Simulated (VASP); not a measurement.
# In, band structure: which settings are enough?

In, P6_3/mmc (no. 194), 2 atoms in the cell. PBE; PAW potentials In_d (PBE set). VASP 6.6.1.

Wanted: band energies at the path's corners within 0.02 eV.

What the run is for: bands; Accuracy asked: standard; Route: KPOINTS_OPT.

Band energies at the path's corners: counted from the Fermi level of the mesh, whose own shifts they hold.

POSCAR:
```
In
1.0
    3.3354847820      0.0000000000      0.0000000000
   -1.6677423910      2.8886145552      0.0000000000
    0.0000000000      0.0000000000      5.5091429200
In
2
Direct
    0.6666666667      0.3333333333      0.7500000000
    0.3333333333      0.6666666667      0.2500000000
```

The series start from Plane-wave cutoff (eV): 280; Smearing width (eV): 0.1; k-point mesh: 10 × 10 × 6; Electronic threshold (eV): 1e-6; Precision mode (PREC): Accurate; Bands in all (NBANDS): 28. Each series keeps the choices made before it, and each single choice may use up half of a tolerance.

## Plane-wave cutoff (eV)

| Plane-wave cutoff (eV) | Band energies at the path's corners, largest deviation (eV) | Time (s) |
|---|---|---|
| 190 | 0.014 | 12 |
| 240 | 0.003 | 20 |
| 280 | 0.003 | 22 |
| 310 | 0.002 | 26 |
| 380 | 0.000 | 30 |
| 480 (reference) | 0.000 | 36 |

## Smearing width (eV)

| Smearing width (eV) | Band energies at the path's corners, largest deviation (eV) | Time (s) |
|---|---|---|
| 0.4 | 0.033 | 20 |
| 0.3 | 0.028 | 20 |
| 0.2 | 0.022 | 21 |
| 0.15 | 0.014 | 21 |
| 0.1 | 0.005 | 20 |
| 0.05 (reference) | 0.000 | 21 |

These runs use the 10 × 10 × 6 mesh.

## k-point mesh

| k-point mesh | Band energies at the path's corners, largest deviation (eV) | Time (s) |
|---|---|---|
| 4 × 4 × 2 | 0.129 | 13 |
| 5 × 5 × 3 | 0.183 | 14 |
| 7 × 7 × 4 | 0.116 | 16 |
| 8 × 8 × 5 | 0.124 | 17 |
| 10 × 10 × 6 | 0.108 | 20 |
| 13 × 13 × 7 | 0.082 | 25 |
| 15 × 15 × 8 | 0.017 | 34 |
| 18 × 18 × 10 | 0.054 | 46 |
| 21 × 21 × 11 (reference) | 0.000 | 56 |

## Electronic threshold (eV)

| Electronic threshold (eV) | Band energies at the path's corners, largest deviation (eV) | Time (s) |
|---|---|---|
| 0.001 | 0.001 | 40 |
| 0.0001 | 0.001 | 45 |
| 1e-5 | 0.001 | 48 |
| 1e-6 | 0.000 | 56 |
| 1e-7 (reference) | 0.000 | 63 |

## Precision mode (PREC)

| Precision mode (PREC) | Band energies at the path's corners, largest deviation (eV) | Time (s) |
|---|---|---|
| SingleN | 0.006 | 24 |
| Normal | 0.000 | 24 |
| Accurate (reference) | 0.000 | 40 |

## Bands in all (NBANDS)

| Bands in all (NBANDS) | Band energies at the path's corners, largest deviation (eV) | Time (s) |
|---|---|---|
| 18 | 0.000 | 15 |
| 19 | 0.000 | 16 |
| 20 | 0.000 | 16 |
| 22 | 0.000 | 19 |
| 28 | 0.000 | 24 |
| 38 (reference) | 0.000 | 34 |

## Question

The rows run from the loosest to the tightest. For each series: choose the loosest value from which every tighter one stays within half of the tolerance.

## Answer

- Plane-wave cutoff (eV): 240
- Smearing width (eV): 0.1
- k-point mesh: 21 × 21 × 11, the tightest run, since the next looser one is off by more than half of the tolerance (convergence isn't shown beyond it)
- Electronic threshold (eV): 0.001
- Precision mode (PREC): SingleN
- Bands in all (NBANDS): 18

## All choices together

| Input | Band energies at the path's corners, largest deviation (eV) | Time (s) |
|---|---|---|
| the program's defaults (naive) | 0.214 | 5.6 |
| chosen settings | 0.020 | 15 |
| reference settings throughout | 0.000 | 149 |

The chosen settings stay within the tolerance of the reference run, but the reference itself isn't shown to be converged in: k-point mesh.

## The input

INCAR:
```
SYSTEM = In
GGA      = PE             ! functional
ISMEAR   = 1              ! smearing method
SIGMA    = 0.1            ! smearing width, eV
LWAVE    = .FALSE.        ! write WAVECAR
LCHARG   = .FALSE.        ! write CHGCAR
NBANDS   = 18             ! bands
PREC     = SingleN        ! precision mode
LASPH    = .TRUE.         ! aspherical terms in the spheres
LREAL    = .FALSE.        ! projectors in reciprocal space
ALGO     = Normal         ! electronic algorithm
EDIFF    = 0.001          ! SCF threshold, eV
NELM     = 120            ! most SCF steps
GGA_COMPAT= .FALSE.      
ENCUT    = 240            ! plane-wave cutoff, eV
```

KPOINTS:
```
Automatic mesh
0
Gamma
  21 21 11
  0 0 0
```

KPOINTS_OPT:
```
path GMKGALHA,LM,KH
12
line-mode
reciprocal
 0.0000000000  0.0000000000  0.0000000000  G
 0.5000000000  0.0000000000  0.0000000000  M

 0.5000000000  0.0000000000  0.0000000000  M
 0.3333333333  0.3333333333  0.0000000000  K

 0.3333333333  0.3333333333  0.0000000000  K
 0.0000000000  0.0000000000  0.0000000000  G

 0.0000000000  0.0000000000  0.0000000000  G
 0.0000000000  0.0000000000  0.5000000000  A

 0.0000000000  0.0000000000  0.5000000000  A
 0.5000000000  0.0000000000  0.5000000000  L

 0.5000000000  0.0000000000  0.5000000000  L
 0.3333333333  0.3333333333  0.5000000000  H

 0.3333333333  0.3333333333  0.5000000000  H
 0.0000000000  0.0000000000  0.5000000000  A

 0.5000000000  0.0000000000  0.5000000000  L
 0.5000000000  0.0000000000  0.0000000000  M

 0.3333333333  0.3333333333  0.0000000000  K
 0.3333333333  0.3333333333  0.5000000000  H
```

Commands:
```
cat potpaw_PBE.64/In_d/POTCAR > POTCAR
mpirun -np 1 vasp_std > vasp.out
```

The chosen input took VASP 6.6.1 15 s on 1 core (Intel Xeon 6975P-C (Granite Rapids)), a shared host.

## An input that fails: fixed density asked without a density file (and a path of k points in place of the mesh)

VASP's message: ERROR: charge density could not be read from file CHGCAR for ICHARG>10.

Changes against the starting input:
```
- NELM = 120
+ NELM = 55
+ ICHARG = 11
```
